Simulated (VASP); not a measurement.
# KNaCl2 (R-3m) in VASP: a series of runs

KNaCl2 is run at these levels: PBEsol; tasks: single point.

All numbers are computed with VASP 6.6.1; they aren't measurements. Logs are shortened: lines on timing, memory, paths and dates and some standing lists are left out, and cuts for length are marked.

## Step 1: The cell of the first run

It takes space group R-3m (No. 166, trigonal). The conventional cell has a = 4.087 Å, b = 4.087 Å, c = 20.423 Å, α = 90.00°, β = 90.00°, γ = 120.00°. Within 4.0 Å of K (site symmetry -3m) lie 6 Cl at 3.03 Å. Na (site symmetry -3m) has 6 Cl at 2.80 Å within 3.7 Å. Within 3.7 Å of Cl (site symmetry 3m) lie 3 Na at 2.80 Å and 3 K at 3.03 Å.

## Step 2: Single point, PBEsol

Contents of INCAR:

```
PREC = Accurate
ENCUT = 520
EDIFF = 1E-6
ISMEAR = 0
SIGMA = 0.01
LREAL = False
LASPH = True
NELM = 100
ALGO = Normal
ISIF = 2
LWAVE = False
LCHARG = True
GGA = PS
LELF = True
LVHAR = True
NBANDS = 23
```

Contents of KPOINTS:

```
Automatic mesh
0
Gamma
  6 6 6
```

Contents of POSCAR:

```
KNaCl2
1.0
    2.0437300903      1.1799506514      6.8076238667
   -2.0437300903      1.1799506514      6.8076238667
    0.0000000000     -2.3599013028      6.8076238667
K Na Cl
1 1 2
Direct
    0.5000000000      0.5000000000      0.5000000000
    0.0000000000      0.0000000000      0.0000000000
    0.7404700000      0.7404700000      0.7404700000
    0.2595300000      0.2595300000      0.2595300000
```

Potentials or basis: VASP PAW PBE potentials, release 64 (K_sv, Na_pv, Cl).

Started as:

```sh
> cat potpaw_PBE.64/K_sv/POTCAR potpaw_PBE.64/Na_pv/POTCAR potpaw_PBE.64/Cl/POTCAR > POTCAR
> mpirun -np 1 vasp_std > vasp.out
```

OUTCAR:

```text
PREC = Accurate
   ENCUT = 520
   EDIFF = 1E-6
   ISMEAR = 0
   LREAL = False
   LASPH = True
   NELM = 100
   ISIF = 2
   GGA = PS

 ion  position               nearest neighbor table
   1  0.500  0.500  0.500-   4 3.03   4 3.03   3 3.03   3 3.03   4 3.03   3 3.03
   2  0.000  0.000  0.000-
   3  0.740  0.740  0.740-   1 3.03   1 3.03   1 3.03
   4  0.260  0.260  0.260-   1 3.03   1 3.03   1 3.03

  LATTYP: Found a trigonal (rhomboedric) cell.
 ALAT       =     7.2050578715
 COS(alpha) =     0.8390824355

  Lattice vectors:

 A1 = (   2.0437300903,   1.1799506514,   6.8076238667)
 A2 = (  -2.0437300903,   1.1799506514,   6.8076238667)
 A3 = (   0.0000000000,  -2.3599013028,   6.8076238667)

Analysis of symmetry for initial positions (statically):
=====================================================================
 Subroutine PRICEL returns:
 Original cell was already a primitive cell.

 Routine SETGRP: Setting up the symmetry group for a
 trigonal (rhombohedral) supercell.

 Subroutine GETGRP returns: Found 12 space group operations
 (whereof 12 operations were pure point group operations)
 out of a pool of 12 trial point group operations.

The static configuration has the point symmetry D_3d.

Analysis of symmetry for dynamics (positions and initial velocities):
=====================================================================
 Subroutine PRICEL returns:
 Original cell was already a primitive cell.

 Routine SETGRP: Setting up the symmetry group for a
 trigonal (rhombohedral) supercell.

 Subroutine GETGRP returns: Found 12 space group operations
 (whereof 12 operations were pure point group operations)
 out of a pool of 12 trial point group operations.

The dynamic configuration has the point symmetry D_3d.

 Subroutine INISYM returns: Found 12 space group operations
 (whereof 12 operations are pure point group operations),
 and found     1 'primitive' translations

----------------------------------------------------------------------------------------

                                     Primitive cell

  volume of cell :      98.4995

  direct lattice vectors                    reciprocal lattice vectors
     2.043730090  1.179950651  6.807623867     0.244650701  0.141248845  0.048964711
    -2.043730090  1.179950651  6.807623867    -0.244650701  0.141248845  0.048964711
     0.000000000 -2.359901303  6.807623867     0.000000000 -0.282497690  0.048964711

  length of vectors
     7.205057872  7.205057872  7.205059116     0.286710210  0.286710210  0.286709762

  position of ions in fractional coordinates (direct lattice)
     0.500000000  0.500000000  0.500000000
     0.000000000  0.000000000  0.000000000
     0.740470000  0.740470000  0.740470000
     0.259530000  0.259530000  0.259530000

  ion indices of the primitive-cell ions
   primitive index   ion index
                 1           1
                 2           2
                 3           3
                 4           4

----------------------------------------------------------------------------------------

 KPOINTS: Automatic mesh

Automatic generation of k-mesh.
 Grid dimensions read from file:
 generate k-points for:    6    6    6

 Generating k-lattice:

  Cartesian coordinates                     Fractional coordinates (reciprocal lattice)
     0.040775117  0.023541474  0.008160785     0.166666667 -0.000000000  0.000000000
    -0.040775117  0.023541474  0.008160785    -0.000000000  0.166666667  0.000000000
     0.000000000 -0.047082948  0.008160785     0.000000000  0.000000000  0.166666667

  Length of vectors
     0.047785035  0.047785035  0.047784960

  Shift w.r.t. Gamma in fractional coordinates (k-lattice)
     0.000000000  0.000000000  0.000000000

 Subroutine IBZKPT returns following result:
 ===========================================

 Found     32 irreducible k-points:

 Following reciprocal coordinates:
            Coordinates               Weight
  0.000000  0.000000  0.000000      1.000000
  0.166667  0.000000 -0.000000      6.000000
  0.333333  0.000000 -0.000000      6.000000
  0.500000  0.000000  0.000000      3.000000
  0.166667  0.166667 -0.000000      6.000000
  0.333333  0.166667 -0.000000     12.000000
[... 16 lines left out ...]
  0.500000  0.500000  0.166667      6.000000
 -0.333333  0.500000  0.166667     12.000000
 [... further k-points ...]
   k-points           NKPTS =     32   k-points in BZ     NKDIM =     32   number of bands    NBANDS=     23
   number of dos      NEDOS =    301   number of ions     NIONS =      4
   total plane-waves  NPLWV = 157464
   dimension x,y,z NGX =    54 NGY =   54 NGZ =   54
   dimension x,y,z NGXF=   108 NGYF=  108 NGZF=  108
   ions per type =               1   1   2
   NGX,Y,Z   is equivalent  to a cutoff of  12.46, 12.46, 12.46 a.u.
   NGXF,Y,Z  is equivalent  to a cutoff of  24.92, 24.92, 24.92 a.u.
 SYSTEM =  unknown system
   PREC   = accura    normal or accurate (medium, high low for compatibility)
   ISTART =      0    job   : 0-new  1-cont  2-samecut
   ICHARG =      2    charge: 1-file 2-atom 10-const
   ISPIN  =      1    spin polarized calculation?
   LNONCOLLINEAR =      F non collinear calculations
   LSORBIT =      F    spin-orbit coupling
   LASPH  =      T    aspherical Exc in radial PAW
   ENCUT  =  520.0 eV  38.22 Ry    6.18 a.u.  13.40 13.40 13.40*2*pi/ulx,y,z
   NELM   =    100;   NELMIN=  2; NELMDL= -5     # of ELM steps
   EDIFF  = 0.1E-05   stopping-criterion for ELM
   LREAL  =      F    real-space projection
   EDIFFG = 0.1E-04   stopping-criterion for IOM
   NSW    =      0    number of steps for IOM
   IBRION =     -1    ionic relax: 0-MD 1-quasi-New 2-CG
   NFREE  =      0    steps in history (QN), initial steepest desc. (CG)
   ISIF   =      2    stress and relaxation
   ISYM   =      2    0-nonsym 1-usesym 2-fastsym
   POTIM  = 0.5000    time-step for ionic-motion
   TEBEG  =    0.0;   TEEND  =   0.0 temperature during run
   PSTRESS=    0.0 pullay stress
   NELECT =      30.0000    total number of electrons
   NUPDOWN=      -1.0000    fix difference up-down
   EMIN   =  10.00;   EMAX   =-10.00  energy-range for DOS
   EFERMI =   0.00;   METHOD = LEGACY
   ISMEAR =     0;   SIGMA  =   0.01  broadening in eV -4-tet -1-fermi 0-gaus
   EFERMI_NEDOS =   21; number of points for ismear=-14 and -15
   IALGO  =     38    algorithm
   IMIX   =      4    mixing-type and parameters
     AMIX     =   0.40;   BMIX     =  1.00
     AMIX_MAG =   1.60;   BMIX_MAG =  1.00
  volume/ion in A,a.u.               =      24.62       166.18
  Fermi-wavevector in a.u.,A,eV,Ry     =   1.101465  2.081466 16.506916  1.213224
  Thomas-Fermi vector in A             =   2.237892
   LORBIT       =      0    0 simple, 1 ext, 2 COOP (PROOUT), +10 PAW based schemes
   GGA     = PS    functional components
   LHFCALC =     F    Hartree Fock is set to
   AEXX    =    0.0000 exact exchange contribution
   IVDW    =     0    specifies the selected vdW correction
   LEPSILON=     F    determine dielectric tensor
   LRPA    =     F    only Hartree local field effects (RPA)
 non-spin polarized calculation
 Gauss-broadening in eV      SIGMA  =   0.01
  energy-cutoff  :      520.00
  volume of cell :       98.50
 maximum number of plane-waves:      2677
 NGX is ok and might be reduce to    54
   NGX = 27   NGY = 27   NGZ = 27

 number of electron      29.9999996 magnetization

 Free energy of the ion-electron system (eV)
  ---------------------------------------------------
  ext. energy  EPLUGINS =         0.00000000
  ---------------------------------------------------
  free energy    TOTEN  =       -13.93290785 eV

  energy without entropy =      -13.93290785  energy(sigma->0) =      -13.93290785

 E-fermi :  -0.8940     XC(G=0):  -8.3657

 val. band max:       -0.9688089993   @ k =   0.0000   0.0000   0.0000
 cond. band min:       4.1915181556   @ k =   0.0000   0.0000   0.0000
 fundamental gap:      5.1603271548
 Fermi energy:        -0.8939743021

 k-point     1 :       0.0000    0.0000    0.0000
  band No.  band energies     occupation
      1     -27.9647      2.00000
      2     -21.5137      2.00000
      3     -21.4840      2.00000
      4     -21.4840      2.00000
      5     -13.4725      2.00000
      6     -13.4400      2.00000
[... 15 lines left out ...]
     22       9.1337      0.00000
     23      10.1949      0.00000

 k-point     2 :       0.1667    0.0000   -0.0000
  band No.  band energies     occupation
      1     -27.9594      2.00000
      2     -21.5123      2.00000
      3     -21.4887      2.00000
      4     -21.4849      2.00000
      5     -13.4585      2.00000
      6     -13.3803      2.00000
[... 15 lines left out ...]
     22       9.2966      0.00000
     23       9.6461      0.00000

 k-point     3 :       0.3333    0.0000   -0.0000
  band No.  band energies     occupation
      1     -27.9487      2.00000
      2     -21.5096      2.00000
      3     -21.4979      2.00000
      4     -21.4867      2.00000
      5     -13.4056      2.00000
      6     -13.2824      2.00000
[... 15 lines left out ...]
     22       9.6896      0.00000
     23       9.6990      0.00000

 k-point     4 :       0.5000    0.0000    0.0000
  band No.  band energies     occupation
      1     -27.9434      2.00000
      2     -21.5085      2.00000
      3     -21.5023      2.00000
      4     -21.4876      2.00000
      5     -13.3895      2.00000
      6     -13.2184      2.00000
[... 15 lines left out ...]
     22       9.5887      0.00000
     23       9.9517      0.00000

 k-point     5 :       0.1667    0.1667   -0.0000
  band No.  band energies     occupation
      1     -27.9594      2.00000
      2     -21.5123      2.00000
      3     -21.4887      2.00000
      4     -21.4849      2.00000
      5     -13.4873      2.00000
      6     -13.3492      2.00000
[... 15 lines left out ...]
     22       9.2326      0.00000
     23       9.3584      0.00000

 k-point     6 :       0.3333    0.1667   -0.0000
  band No.  band energies     occupation
      1     -27.9514      2.00000
      2     -21.5102      2.00000
      3     -21.4948      2.00000
      4     -21.4872      2.00000
      5     -13.4272      2.00000
      6     -13.2987      2.00000
[... 15 lines left out ...]
     22       9.4984      0.00000
     23       9.7453      0.00000

 k-point     7 :       0.5000    0.1667   -0.0000
  band No.  band energies     occupation
      1     -27.9434      2.00000
      2     -21.5082      2.00000
      3     -21.5000      2.00000
      4     -21.4901      2.00000
      5     -13.3505      2.00000
      6     -13.2617      2.00000
[... 353 lines left out ...]
     22       9.5994      0.00000
     23       9.8716      0.00000

 k-point    21 :      -0.3333    0.3333    0.1667
  band No.  band energies     occupation
      1     -27.9434      2.00000
      2     -21.5082      2.00000
      3     -21.5000      2.00000
      4     -21.4901      2.00000
      5     -13.3441      2.00000
      6     -13.2696      2.00000
[... 15 lines left out ...]
     22      10.0041      0.00000
     23      10.2120      0.00000

 k-point    22 :      -0.1667    0.3333    0.1667
  band No.  band energies     occupation
      1     -27.9434      2.00000
      2     -21.5082      2.00000
      3     -21.5000      2.00000
      4     -21.4901      2.00000
      5     -13.3888      2.00000
      6     -13.2178      2.00000
[... 15 lines left out ...]
     22      10.0664      0.00000
     23      10.1375      0.00000

 k-point    23 :       0.5000    0.5000    0.1667
  band No.  band energies     occupation
      1     -27.9487      2.00000
      2     -21.5096      2.00000
      3     -21.4979      2.00000
      4     -21.4867      2.00000
      5     -13.4323      2.00000
      6     -13.2551      2.00000
[... 15 lines left out ...]
     22       9.6275      0.00000
     23       9.6580      0.00000

 k-point    24 :      -0.3333    0.5000    0.1667
  band No.  band energies     occupation
      1     -27.9434      2.00000
      2     -21.5082      2.00000
      3     -21.5000      2.00000
      4     -21.4901      2.00000
      5     -13.3671      2.00000
      6     -13.2446      2.00000
[... 15 lines left out ...]
     22       9.8050      0.00000
     23      10.2631      0.00000

 [... further k-points ...]
[... 5 lines left out ...]
  --------------------------------------------------------------------------------------
  -------------------------------------------------------------------------------------
  Total        0.8402967      0.8403003      0.7968992      0.0000000     -0.0000000      0.0000000
  in kB       13.6681283     13.6681870     12.9622325      0.0000000     -0.0000000      0.0000000
  external PRESSURE =      13.4328492 kB  Pullay stress =       0.0000000 kB

 VOLUME and BASIS-vectors are now :
 -----------------------------------------------------------------------------
  energy-cutoff  :      520.00
  volume of cell :       98.50
      direct lattice vectors                 reciprocal lattice vectors
     2.043730090  1.179950651  6.807623867     0.244650701  0.141248845  0.048964711
    -2.043730090  1.179950651  6.807623867    -0.244650701  0.141248845  0.048964711
     0.000000000 -2.359901303  6.807623867     0.000000000 -0.282497690  0.048964711

 POSITION                                       TOTAL-FORCE (eV/Angst)
 -----------------------------------------------------------------------------------
      0.00000      0.00000     10.21144         0.000000      0.000000      0.000000
      0.00000      0.00000      0.00000        -0.000000      0.000000     -0.000000
      0.00000      0.00000     15.12252         0.000000     -0.000000      0.022936
      0.00000      0.00000      5.30035         0.000000      0.000000     -0.022936
 -----------------------------------------------------------------------------------
    total drift:                                0.000000      0.000000     -0.000000

  FREE ENERGIE OF THE ION-ELECTRON SYSTEM (eV)
  ---------------------------------------------------
  free  energy   TOTEN  =       -13.9329078467 eV

  energy  without entropy=      -13.9329078467  energy(sigma->0) =      -13.93290785
```

Wall time 4.1 min (1 thread of Intel Xeon Platinum 8488C (Sapphire Rapids), shared host); peak memory 0.42 GiB.

Results:

- Free energy: -13.9329 eV
- Pressure: 1.3 GPa
- Largest force: 0.023 eV/Å
- Band gap on the k mesh: 5.16 eV, direct

Forces on the atoms (eV/Å):
```
K    0.000  0.000  0.000
Na   0.000  0.000  0.000
Cl   0.000  0.000  0.023
Cl   0.000  0.000 -0.023
```

Caveat: the PAW data sets were made with another functional, which shifts forces and pressure a little. A k mesh can miss the band edges.

## Step 3: Single point, PBEsol

This run uses another cell than the first one, of 25.15 Å³/atom, 1.021 times its volume.

Contents of INCAR:

```
SYSTEM = KNaCl2
PREC = Accurate ; ENCUT = 520
EDIFF = 1E-6 ; ISMEAR = 0
SIGMA = 0.01 ; LREAL = .FALSE.
LASPH = .TRUE. ; NELM = 60
ALGO = Normal ; ISIF = 2
LWAVE = .FALSE. ; LCHARG = .FALSE.
GGA = PS ; NBANDS = 23
```

Contents of KPOINTS:

```
regular mesh
0
G
  6 6 6
  0 0 0
```

Contents of POSCAR:

```
KNaCl2
1.0
    2.0581230300      1.1882604368      6.8555664594
   -2.0581230300      1.1882604368      6.8555664594
    0.0000000000     -2.3765208736      6.8555664594
K Na Cl
1 1 2
Direct
    0.5000000000      0.5000000000      0.5000000000
    0.0000000000      0.0000000000      0.0000000000
    0.7404700000      0.7404700000      0.7404700000
    0.2595300000      0.2595300000      0.2595300000
```

Potentials or basis: VASP PAW PBE potentials, release 64 (K_sv, Na_pv, Cl).

Started as:

```sh
> cat potpaw_PBE.64/K_sv/POTCAR potpaw_PBE.64/Na_pv/POTCAR potpaw_PBE.64/Cl/POTCAR > POTCAR
> mpirun -np 1 vasp_std > vasp.out
```

It took 2.9 min on 1 thread of Intel Xeon Platinum 8488C (Sapphire Rapids), shared host; peak memory 0.41 GiB.

It converged, with:

```yaml
Free_energy: -13.9473 eV
Pressure: 0.8 GPa
Largest_force: 0.033 eV/Å
Band_gap_on_the_k_mesh: 5.09 eV, direct
```

Forces on the atoms (eV/Å):
```
K    0.000  0.000  0.000
Na   0.000  0.000  0.000
Cl   0.000  0.000  0.033
Cl   0.000  0.000 -0.033
```

Stress tensor (GPa, compression positive):
```
0.81 0.00 0.00
0.00 0.81 0.00
0.00 0.00 0.70
```

Levels at points of the mesh, in eV from the valence-band top:
```
           k point  band 12  band 13  band 14  band 15  band 16  band 17  band 18  band 19
(0.00, 0.00, 0.00)    -0.35    -0.01    -0.01     0.00     5.09     7.31     8.02     8.96
(0.50, 0.00, 0.00)    -0.75    -0.59    -0.37    -0.23     6.99     8.06     8.44     9.37
(0.50, 0.50, 0.00)    -0.48    -0.42    -0.39    -0.34     6.61     7.42     8.00     9.86
(0.50, 0.50, 0.50)    -0.20    -0.20    -0.17    -0.17     6.46     6.52     7.48     9.19
```

Caveat: the PAW data sets were made with another functional, which shifts forces and pressure a little.

## Step 4: Single point, PBEsol

This run uses another cell than the first one, of 25.67 Å³/atom, 1.043 times its volume.

Contents of INCAR:

```
  PREC = Accurate
  ENCUT = 520
  EDIFF = 1E-7
  ISMEAR = 0
  SIGMA = 0.01
  LREAL = False
  LASPH = True
  NELM = 100
  ALGO = Normal
  ISIF = 2
  LWAVE = False
  LCHARG = True
  GGA = PS
  LELF = True
  LVHAR = True
  NBANDS = 23
```

Contents of KPOINTS:

```
Automatic mesh
0
Gamma
  6 6 6
```

Contents of POSCAR:

```
KNaCl2
1.0
    2.0723174304      1.1964555953      6.9028477222
   -2.0723174304      1.1964555953      6.9028477222
    0.0000000000     -2.3929111907      6.9028477222
K Na Cl
1 1 2
Direct
    0.5000000000      0.5000000000      0.5000000000
    0.0000000000      0.0000000000      0.0000000000
    0.7404700000      0.7404700000      0.7404700000
    0.2595300000      0.2595300000      0.2595300000
```

Started as:

```sh
> cat potpaw_PBE.64/K_sv/POTCAR potpaw_PBE.64/Na_pv/POTCAR potpaw_PBE.64/Cl/POTCAR > POTCAR
> mpirun -np 1 vasp_std > vasp.out
```

Run time: 3.4 min. Hardware: 1 thread of Intel Xeon Platinum 8488C (Sapphire Rapids), shared host; peak memory 0.42 GiB.

It converged, with:

```yaml
Free_energy: -13.9547 eV
Pressure: 0.3 GPa
Largest_force: 0.042 eV/Å
Band_gap_on_the_k_mesh: 5.02 eV, direct
```

Forces in eV/Å, atoms in the order of the input:
```
K    0.000  0.000  0.000
Na   0.000  0.000  0.000
Cl   0.000  0.000  0.042
Cl   0.000  0.000 -0.042
```

Stress tensor (GPa, compression positive):
```
0.32 0.00 0.00
0.00 0.32 0.00
0.00 0.00 0.18
```

Levels at points of the mesh, in eV from the valence-band top:
```tsv
k point	band 13	band 14	band 15	band 16	band 17	band 18
(0.00, 0.00, 0.00)	-0.01	-0.01	0.00	5.02	7.27	7.99
(0.50, 0.00, 0.00)	-0.56	-0.36	-0.22	6.99	8.00	8.36
(0.50, 0.50, 0.00)	-0.41	-0.37	-0.32	6.64	7.37	7.93
(0.50, 0.50, 0.50)	-0.19	-0.16	-0.16	6.38	6.43	7.48
```

Caveat: the PAW data sets were made with another functional, which shifts forces and pressure a little.

## Step 5: Summary

| cell | gap on the mesh (eV) | pressure (GPa) | largest force (eV/Å) |
| --- | --- | --- | --- |
| a = 7.205 Å, angles 33.0°, 4 atoms | 5.16 | 1.3 | 0.02 |
| a = 7.256 Å, angles 33.0°, 4 atoms | 5.09 | 0.8 | 0.03 |
| a = 7.306 Å, angles 33.0°, 4 atoms | 5.02 | 0.3 | 0.04 |

Alike in all rows: task single point; level PBEsol; potentials or basis VASP PAW PBE potentials, release 64 (K_sv, Na_pv, Cl); no spin polarisation; k mesh 6 × 6 × 6; cutoff (eV) 520; smearing gaussian 0.01 eV.

Caveats: the PAW data sets were made with another functional, which shifts forces and pressure a little.

Total energies depend on the potentials used, so only differences within one code and one set of settings carry meaning.
